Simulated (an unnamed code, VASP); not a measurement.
**Li2Pt in VASP and in the unnamed code**

```
Li Pt
1.0
     4.10055    0.00000    0.00000
    -2.05027    3.55118    0.00000
     0.00000    0.00000    2.60668
Li Pt
2 1
Cartesian
  0.0000 2.3675 1.3033
  2.0503 1.1837 1.3033
  0.0000 0.0000 0.0000
```

Change from the starting cell: volume scaled by 0.94, PAW files.

Alike in both runs: task electric field gradients; functional LDA; k mesh 9 × 9 × 12; occupations fermi-dirac, width 0.03 eV; no spin polarisation.

|  | VASP | unnamed code |
| --- | --- | --- |
| version | VASP 6.6.1 | unnamed code |
| potentials or method | VASP PAW LDA potentials, release 64 (Li_sv, Pt) | PAW with the unnamed code's default frozen-core files, scalar-relativistic |
| plane-wave cutoff (eV) | 520 | 420 |
| valence electrons in the cell | 16 | 24 |

The unnamed code gave:

- Vzz of the field gradient on the site that differs most (V/Å²): -263.9

What did VASP give for the same quantities?

Vzz of the field gradient on the site that differs most (V/Å²): -352.0.

The two sets of potentials don't hold the same shells in valence. The unnamed code warned: «gradients_without_spin_orbit».

 Spin-orbit coupling is left out, which matters for the levels of Pt.

Cost of the runs:

- unnamed code: 5 s of wall time on 1 thread of an Arm Neoverse V1, started by `dft run input.yaml --threads 1 --pin off --max-ram 4096MiB --backend cpu --events-out ev --progress --plain --runs-dir out`.

Each time is that of a single run on a host shared with other jobs, which can slow it. A run may also have computed things that aren't shown. The unnamed code was a development build.
